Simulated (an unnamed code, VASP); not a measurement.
## Cross-check of C (Graphite) between VASP and the unnamed code

Aim: how closely do two programs agree when they are given the same cell, functional and k mesh? The cell is taken from a series of runs on this material, whose earlier steps may have relaxed, scaled, displaced or heated it; both programs get it as it stands.

Calculated with the unnamed code; plane waves, with VASP 6.6.1 beside it; PBEsol.

### Step 1. Starting point

Symmetry: P6_3/mmc, No. 194, hexagonal system. Conventional cell: a = 2.462 Å, b = 2.462 Å, c = 7.270 Å, α = 90.00°, β = 90.00°, γ = 120.00°. Nearest to C lie 3 C at 1.42 Å. C has 3 C at 1.42 Å nearest.

### Step 2. The unnamed code: zone-centre phonons, PBEsol

Unnamed-code runs on norm-conserving files, of PseudoDojo where its log says so.

Second derivatives magnify differences that forces hide, and they need a tight electronic threshold.

Input file input.yaml:

```yaml
crystal:
  lattice:
    - [2.4619642894, 0.0, 0.0]
    - [-1.2309821447, 2.1321236178, 0.0]
    - [0.0, 0.0, 7.2700086736]
  atoms:
    - { symbol: C, position: [0.0, 0.0, 0.75] }
    - { symbol: C, position: [0.0, 0.0, 0.25] }
    - { symbol: C, position: [0.3333333333, 0.6666666667, 0.75] }
    - { symbol: C, position: [0.6666666667, 0.3333333333, 0.25] }
kpoints:
  mp_grid: { grid: [24, 24, 8] }
hamiltonian:
  xc: pbesol
  pseudopotentials: { kind: nc, accuracy: standard }
scf:
  occupations: { method: methfessel_paxton, width: 0.2 }
output:
  eigenvalues: true
phonons:
  method: dfpt
```

Started as:

```bash
> dft run input.yaml --threads 8 --pin off --max-ram 14336MiB --backend cpu --events-out ev --progress --plain --runs-dir out
```

Numbers of over 12 decimals in the logs are rounded to 6 here.

The program printed:

```text
zone centre: on kpoints.mp_grid the ground state, and the responses unless they are solved on pairs of k-points, stand on 785 of the mesh's 4608 k-points, reduced under 4 symmetry operations, with k and −k counted as one. Each operation leaves every solved displacement unchanged or reverses it
Engine: dft, aarch64-unknown-linux-gnu
Pseudopotentials: kind: nc
Pseudopotential: C, nc, valence charge 4, recommended cutoff 1115.666836 eV (normal), C.nc.paw (PseudoDojo's, or run here from an input of PseudoDojo's; its table is named by hamiltonian.pseudopotentials.accuracy)
Functional definition: PBEsol
  exchange = pbesol_x
  correlation = pbesol_c
Crystal: 4 atoms, lattice volume = 38.162 Å³
Basis set: ecut = 1115.666836 eV, 3255 PW (Γ), exchange–correlation on 54×54×160 points (8 copies of the dense FFT grid, shifted against one another)
Bands: 12, of which v1, the nominal top of the filled ones, is band 8 counted from 1 (7 counted from 0)
Symmetry: 24 space group operations
k-points: 785 of 4608 (irreducible under 4 space group operations, time reversal used)
Non-local potential: C, projectors of the file, l = 0: 2, l = 1: 2
Initial density: superposition of atomic densities (chi_scale 0.1, normalization cell)
Initial wavefunctions: pseudopotential atomic-orbital guess
Functional: x = pbesol(κ = 0.804, μ = 0.123457), c = pbesol(β = 0.046)
SCF iter   1: F=—  HF=-656.054574 eV  |F-HF|=—  |Δ(HF+E_count)|=         —  Δρ=1.27e-1  dr2=5.34e0  ethr=3.10e-3  ⟨swp⟩=6.2  Hψ=67492  notcnv=0
preconditioner: auto → none  [metal: Δε(μ)=0.002 eV  Ē_g=16.388 eV  σ=0.200 eV  W_gap=0.01  n_scr=4 (ndim 8)  ℏωp=24.0 eV  f_vac=0.000  D(μ)=0.07/eV (n_scr^D=0)  sad-step TF]
SCF iter   2: F=—  HF=-654.527081 eV  |F-HF|=—  |Δ(HF+E_count)|=    1.53e0  S|Δr|=    0.00e0  Δρ=7.13e-2  dr2=2.05e0  ethr=3.10e-3  ⟨swp⟩=3.4  Hψ=27081  notcnv=0
SCF iter   3: F=—  HF=-653.606621 eV  |F-HF|=—  |Δ(HF+E_count)|=   9.20e-1  S|Δr|=    0.00e0  Δρ=7.44e-3  dr2=9.61e-3  ethr=3.10e-3  ⟨swp⟩=4.1  Hψ=29657  notcnv=0
SCF iter   4: F=—  HF=-653.609706 eV  |F-HF|=—  |Δ(HF+E_count)|=   3.09e-3  S|Δr|=    0.00e0  Δρ=1.09e-3  dr2=3.23e-4  ethr=6.01e-5  ⟨swp⟩=2.4  Hψ=20468  notcnv=0
SCF iter   5: F=—  HF=-653.610030 eV  |F-HF|=—  |Δ(HF+E_count)|=   3.23e-4  S|Δr|=    0.00e0  Δρ=9.92e-4  dr2=3.20e-4  ethr=2.02e-6  ⟨swp⟩=2.2  Hψ=16728  notcnv=0
SCF iter   6: F=—  HF=-653.609944 eV  |F-HF|=—  |Δ(HF+E_count)|=   8.59e-5  S|Δr|=    0.00e0  Δρ=8.04e-5  dr2=1.15e-6  ethr=2.00e-6  ⟨swp⟩=2.8  Hψ=16871  notcnv=0
SCF iter   7: F=—  HF=-653.609945 eV  |F-HF|=—  |Δ(HF+E_count)|=   8.41e-7  S|Δr|=    0.00e0  Δρ=3.76e-5  dr2=3.77e-7  ethr=7.17e-9  ⟨swp⟩=2.4  Hψ=17234  notcnv=0
SCF iter   8: F=—  HF=-653.609944 eV  |F-HF|=—  |Δ(HF+E_count)|=   1.28e-7  S|Δr|=    0.00e0  Δρ=1.28e-5  dr2=4.19e-8  ethr=2.36e-9  ⟨swp⟩=2.6  Hψ=15850  notcnv=0
SCF iter   9: F=—  HF=-653.609944 eV  |F-HF|=—  |Δ(HF+E_count)|=   1.47e-8  S|Δr|=    0.00e0  Δρ=1.64e-6  dr2=7.33e-10  ethr=2.62e-10  ⟨swp⟩=2.7  Hψ=16032  notcnv=0
SCF iter  10: F=—  HF=-653.609944 eV  |F-HF|=—  |Δ(HF+E_count)|=  2.85e-10  S|Δr|=    0.00e0  Δρ=2.41e-7  dr2=1.67e-11  ethr=4.58e-12  ⟨swp⟩=2.8  Hψ=16245  notcnv=0
SCF iter  11: F=-653.609944 eV  HF=-653.609944 eV  |F-HF|=3.41e-13  |Δ(HF+E_count)|=  5.80e-12  S|Δr|=    0.00e0  Δρ=2.23e-8  dr2=6.28e-14  ethr=1.00e-12  ⟨swp⟩=8.3  Hψ=55548  notcnv=0
SCF 1 converged in 11 iterations: F = -653.609944 eV  dr2 = 6.28e-14
DFPT response loops at Γ: preconditioner auto → Kerker (q_TF=auto, 2.360 Å⁻¹) (partly filled bands, converged f_vac=0.076); β = 1.00, the filter's whole step (`scf.mixing.beta` (0.50) is not read by the response loops under this deck's `scf.mixing.preconditioner`; to damp them name `kerker` or `kerker_dos`, under which they read `scf.mixing.beta`, and type it under 1.00, their step now; both keys bind the ground state too); Broyden in place of MSR1
SCF converged after 11 iterations
Stability not checked: this state was not tested for a lower state beside it, because cold or Methfessel-Paxton smearing, or corrected tetrahedra, fill the levels in a way that the test cannot read (fill_not_monotonic; see scf.lower_state_search)
Free energy (F): -653.609944 eV
Harris-Foulkes:  -653.609944 eV  (|F-HF|=3.41e-13)
Internal energy: -653.609615 eV  (E = F + TS)
E sigma→0 (E₀):  -653.609862 eV
Entropy (-TS):   -0.000329 eV (-0.082 meV/atom)
Fermi energy:    6.111833 eV
--- Per-component energies (eV) ---
  E_band       = -48.439893
  E_kinetic    = 456.098694
  E_local      = -657.020136  (includes V_loc(G=0)·N_el)
  E_nonlocal   = -31.764632
  E_hartree    = 219.570996
  E_xc         = -231.538276
  E_vxc        = -254.895808  (∫ρ·V_xc dr)
  E_ewald      = -408.956261
  E_smearing   = -0.000329  (= −TS)
  E_closure    = 0.000000  (closes the sum)
  Σ components = -653.609944   (vs F -653.609944, Δ=0.00e0)
--- Band table (eV; the first three rows and the last of 785) ---
  k-point 0: bands = [... 4 lower, 3.1309, 3.1309, 3.1386, 3.1386, 9.6433, 14.5218, 14.5218, 14.5475]
  k-point 1: bands = [... 4 lower, 3.1312, 3.1312, 3.1384, 3.1384, 9.7908, 14.4096, 14.5227, 14.5227]
  k-point 2: bands = [... 4 lower, 3.1321, 3.1321, 3.1376, 3.1376, 10.2173, 13.6265, 14.5254, 14.5254]
  k-point 784: bands = [... 4 lower, -2.8785, -2.8785, 3.3424, 3.3424, 8.9515, 8.9515, 16.1423, 16.1423]
--- Phonons (Γ-DFPT): 4 representative perturbations + reference, on 785 of 4608 k-points (Σ response iterations 12) ---
  k mesh reduced under 4 symmetry operations, with k and −k counted as one. Each operation leaves every solved displacement unchanged or reverses it
  ASR residual: 1.571e-5 → 0.000e0 eV/Å²; symmetrization residual: 4.679e-7 eV/Å²
  ASR residual per site (eV/Å²): 3.32e-6 3.32e-6 1.57e-5 1.57e-5
  Γ frequencies (cm⁻¹): 0.00 0.00 0.00 25.19 25.19 54.92 872.15 873.93 1571.32 1571.32 1572.80 1572.80
  non-analytic LO–TO correction: not included (Born effective charges unavailable; polar crystals: no LO–TO splitting at Γ)
```

Run time: 51 s. Hardware: 8 threads of Arm Neoverse V2, shared host; peak memory 3.5 GiB.

### Step 3. VASP: zone-centre phonons, PBEsol

The same cell, functional, mesh and smearing now go to VASP, with its own data sets.

Lines of VASP's logs that name or quote its potential files are left out.

Input file INCAR:

```
SYSTEM = C
PREC = Accurate
ENCUT = 600
EDIFF = 1E-08
NELM = 120
ISMEAR = 1
SIGMA = 0.2
LREAL = .FALSE.
ALGO = Normal
GGA = PS
NBANDS = 14
LORBIT = 11
LWAVE = .FALSE.
LCHARG = .FALSE.
ISIF = 2
IBRION = 8
LASPH = .TRUE.
GGA_COMPAT = .FALSE.
KPAR = 2
```

Input file POSCAR:

```
C
1.0
    2.4619642894      0.0000000000      0.0000000000
   -1.2309821447      2.1321236178      0.0000000000
    0.0000000000      0.0000000000      7.2700086736
C
4
Direct
    0.0000000000      0.0000000000      0.7500000000
    0.0000000000      0.0000000000      0.2500000000
    0.3333333333      0.6666666667      0.7500000000
    0.6666666667      0.3333333333      0.2500000000
```

Input file KPOINTS:

```
Automatic mesh
0
Gamma
24 24 8
0 0 0
```

PAW data sets: C (PBE family, release 64).

Started as:

```bash
> mpirun -np 2 vasp_std
```

The program printed:

```text
[banner, memory and clock lines left out]
running    2 mpi-ranks, on    1 nodes
 distrk:  each k-point on    1 cores,    2 groups
 distr:  one band on    1 cores,    1 groups

 POSCAR found type information on POSCAR C
 POSCAR found :  1 types and       4 ions
|                                                                             |
|               ----> ADVICE to this user running VASP <----                  |
|                                                                             |
|     You enforced a specific xc type in the INCAR file but a different       |
|     [... a line on the potential file left out ...]
|     I HOPE YOU KNOW WHAT YOU ARE DOING!                                     |
|                                                                             |

 LDA part: xc-table for (Slater+PW92), standard interpolation
 POSCAR, INCAR and KPOINTS ok, starting setup
 FFT: planning ... GRIDC
 FFT: planning ... GRID_SOFT
 FFT: planning ... GRID
 WAVECAR not read
 entering main loop
       N       E                     dE             d eps       ncg     rms          rms(c)
DAV:   1     0.480921690564E+02    0.48092E+02   -0.86924E+03  8556   0.117E+03
DAV:   2    -0.370587483591E+02   -0.85151E+02   -0.77340E+02 11796   0.218E+02
DAV:   3    -0.409543232689E+02   -0.38956E+01   -0.38636E+01 11000   0.454E+01
DAV:   4    -0.409990719671E+02   -0.44749E-01   -0.44709E-01 10748   0.568E+00
DAV:   6    -0.391730330945E+02    0.18270E+01   -0.14210E+00  9674   0.791E+00    0.521E+00
DAV:   7    -0.385836270491E+02    0.58941E+00   -0.16912E+00  9590   0.875E+00    0.134E+00
DAV:   8    -0.385901672749E+02   -0.65402E-02   -0.63860E-02  9392   0.169E+00    0.242E-01
DAV:   9    -0.385892306925E+02    0.93658E-03   -0.19712E-03 11120   0.321E-01    0.971E-02
DAV:  10    -0.385894791033E+02   -0.24841E-03   -0.66945E-04  9386   0.170E-01    0.579E-02
DAV:  11    -0.385894859385E+02   -0.68353E-05   -0.26924E-05 10354   0.393E-02    0.453E-03
DAV:  12    -0.385894875429E+02   -0.16043E-05   -0.17731E-06 10154   0.944E-03    0.515E-03
DAV:  13    -0.385894876449E+02   -0.10208E-06   -0.45071E-07  9980   0.523E-03    0.575E-04
DAV:  14    -0.385894875845E+02    0.60465E-07   -0.22737E-08 10710   0.110E-03    0.523E-04
DAV:  15    -0.385894875975E+02   -0.12985E-07   -0.12007E-09  6946   0.263E-04    0.939E-05
DAV:  16    -0.385894875999E+02   -0.24138E-08   -0.19654E-10  5710   0.123E-04
   1 F= -.38589488E+02 E0= -.38589378E+02  d E =-.328164E-03
 Linear response reoptimize wavefunctions to high precision
DAV:   1    -0.385894875994E+02    0.48726E-09   -0.26392E-11  6046   0.419E-05
DAV:   2    -0.385894875994E+02    0.11369E-10   -0.53879E-12  5380   0.182E-05
 Linear response DOF=           4
 Linear response progress:
  Degree of freedom:   1/  4
       N       E                     dE             d eps       ncg     rms          rms(c)
RMM:   1    -0.131022293720E+00   -0.13102E+00    0.21850E-04 93588   0.232E+00
RMM:   2    -0.117513108783E+00    0.13509E-01    0.12152E-03 67201   0.511E-01    0.233E-01
RMM:   3    -0.117808797410E+00   -0.29569E-03    0.17681E-03 65947   0.181E-01    0.126E-01
RMM:   4    -0.118799222340E+00   -0.99042E-03    0.15382E-03 62797   0.178E-01    0.139E-02
RMM:   5    -0.118971793036E+00   -0.17257E-03   -0.16807E-04 72234   0.245E-02    0.176E-03
RMM:   6    -0.118959469739E+00    0.12323E-04   -0.49864E-06 73484   0.305E-03    0.687E-04
RMM:   7    -0.118951970986E+00    0.74988E-05    0.20540E-05 72796   0.896E-04    0.173E-04
RMM:   8    -0.118953655095E+00   -0.16841E-05    0.78556E-06 74737   0.329E-04    0.265E-05
RMM:   9    -0.118954205567E+00   -0.55047E-06   -0.18192E-06 76990   0.120E-04    0.566E-06
RMM:  10    -0.118954087454E+00    0.11811E-06   -0.29496E-06 77822   0.680E-05    0.368E-06
RMM:  11    -0.118954090188E+00   -0.27339E-08   -0.28785E-06 75657   0.591E-05    0.422E-07
RMM:  12    -0.118954081040E+00    0.91480E-08   -0.31166E-06 62173   0.540E-05    0.138E-07
RMM:  13    -0.118954083773E+00   -0.27328E-08   -0.33387E-06 43867   0.530E-05    0.987E-08
 first order change of Fermi-energy  -0.21540E-03
 force on displaced ion       1 direction 1 : -54.514  -0.121   0.000
 Linear response progress:
  Degree of freedom:   2/  4
       N       E                     dE             d eps       ncg     rms          rms(c)
RMM:   1    -0.138946537853E+00   -0.13895E+00    0.61349E-02 22798   0.204E+00
RMM:   2    -0.139423401410E+00   -0.47686E-03   -0.17280E-03 19542   0.285E-01    0.185E-01
RMM:   3    -0.139231810626E+00    0.19159E-03   -0.53037E-04 18264   0.146E-01    0.959E-02
RMM:   4    -0.139431268092E+00   -0.19946E-03   -0.24696E-04 19376   0.100E-01    0.216E-02
RMM:   5    -0.139303970361E+00    0.12730E-03   -0.13760E-05 20986   0.224E-02    0.254E-03
RMM:   6    -0.139297646394E+00    0.63240E-05   -0.65500E-07 22295   0.404E-03    0.863E-04
RMM:   7    -0.139286935908E+00    0.10710E-04   -0.52628E-08 20250   0.151E-03    0.225E-04
RMM:   8    -0.139286936628E+00   -0.71977E-09   -0.21959E-08 22565   0.521E-04    0.643E-05
 first order change of Fermi-energy   0.79024E-04
 force on displaced ion       1 direction 3 :   0.000   0.000 -16.791
 Linear response progress:
  Degree of freedom:   3/  4
       N       E                     dE             d eps       ncg     rms          rms(c)
RMM:   1    -0.131279604213E+00   -0.13128E+00   -0.21690E-03 93646   0.232E+00
RMM:   2    -0.118648863033E+00    0.12631E-01   -0.98295E-03 67185   0.510E-01    0.234E-01
RMM:   3    -0.118383258798E+00    0.26560E-03   -0.36865E-03 65928   0.181E-01    0.126E-01
RMM:   4    -0.119320160398E+00   -0.93690E-03   -0.33541E-03 62536   0.179E-01    0.139E-02
RMM:   5    -0.118973882084E+00    0.34628E-03    0.13217E-04 72190   0.248E-02    0.176E-03
RMM:   6    -0.118990174769E+00   -0.16293E-04    0.10760E-05 73265   0.308E-03    0.686E-04
RMM:   7    -0.118985153666E+00    0.50211E-05    0.13061E-05 72698   0.902E-04    0.173E-04
RMM:   8    -0.118986795401E+00   -0.16417E-05    0.11207E-06 74694   0.331E-04    0.263E-05
RMM:   9    -0.118985683136E+00    0.11123E-05    0.78728E-06 76774   0.123E-04    0.633E-06
RMM:  10    -0.118985845449E+00   -0.16231E-06    0.41684E-06 77636   0.697E-05    0.371E-06
RMM:  11    -0.118985854615E+00   -0.91656E-08    0.25577E-06 75205   0.608E-05    0.533E-07
RMM:  12    -0.118985862963E+00   -0.83482E-08    0.21987E-06 62459   0.552E-05    0.173E-07
RMM:  13    -0.118985864097E+00   -0.11345E-08    0.20924E-06 44362   0.543E-05    0.101E-07
RMM:  14    -0.118985865956E+00   -0.18585E-08    0.21135E-06 40772   0.541E-05    0.226E-08
 first order change of Fermi-energy   0.20442E-03
 force on displaced ion       3 direction 1 : -54.482  -0.124   0.000
 Linear response progress:
  Degree of freedom:   4/  4
       N       E                     dE             d eps       ncg     rms          rms(c)
RMM:   1    -0.139170365084E+00   -0.13917E+00    0.60854E-02 22927   0.204E+00
RMM:   2    -0.139643971125E+00   -0.47361E-03   -0.16484E-03 19462   0.283E-01    0.184E-01
RMM:   3    -0.139455643682E+00    0.18833E-03   -0.52830E-04 18072   0.147E-01    0.954E-02
RMM:   4    -0.139659380011E+00   -0.20374E-03   -0.24490E-04 19216   0.101E-01    0.215E-02
RMM:   5    -0.139533508106E+00    0.12587E-03   -0.14288E-05 20991   0.224E-02    0.255E-03
RMM:   6    -0.139528081631E+00    0.54265E-05   -0.33456E-07 22332   0.416E-03    0.883E-04
RMM:   7    -0.139516956742E+00    0.11125E-04   -0.73150E-08 20242   0.159E-03    0.226E-04
RMM:   8    -0.139516888213E+00    0.68528E-07   -0.24606E-08 22634   0.548E-04    0.641E-05
RMM:   9    -0.139517205994E+00   -0.31778E-06   -0.38971E-08 22670   0.219E-04    0.148E-05
RMM:  10    -0.139517313962E+00   -0.10797E-06   -0.54044E-08 23450   0.109E-04    0.504E-06
RMM:  11    -0.139517324756E+00   -0.10793E-07   -0.27491E-08 23293   0.762E-05    0.670E-07
RMM:  12    -0.139517328562E+00   -0.38064E-08   -0.13012E-08 21203   0.682E-05    0.299E-07
 first order change of Fermi-energy   0.78343E-04
 force on displaced ion       3 direction 3 :   0.000  -0.000 -16.839
 Linear response finished
```

(Continued in part 2 of 2.)

[Lines on the potential files, build, host, timing and source positions are cut from VASP's logs without a mark.]

[Logs are printed without paths, hosts, clocks, repeated set-up lines and the standing remarks that a program may print on its own settings, such as how far it seeks lower states.]

[Hosts, paths, dates, database ids (printed as entryN), source tags and the programs' standing remarks are cut or masked in the printed files.]

[VASP runs that did not converge can be left out without a line of their own.]
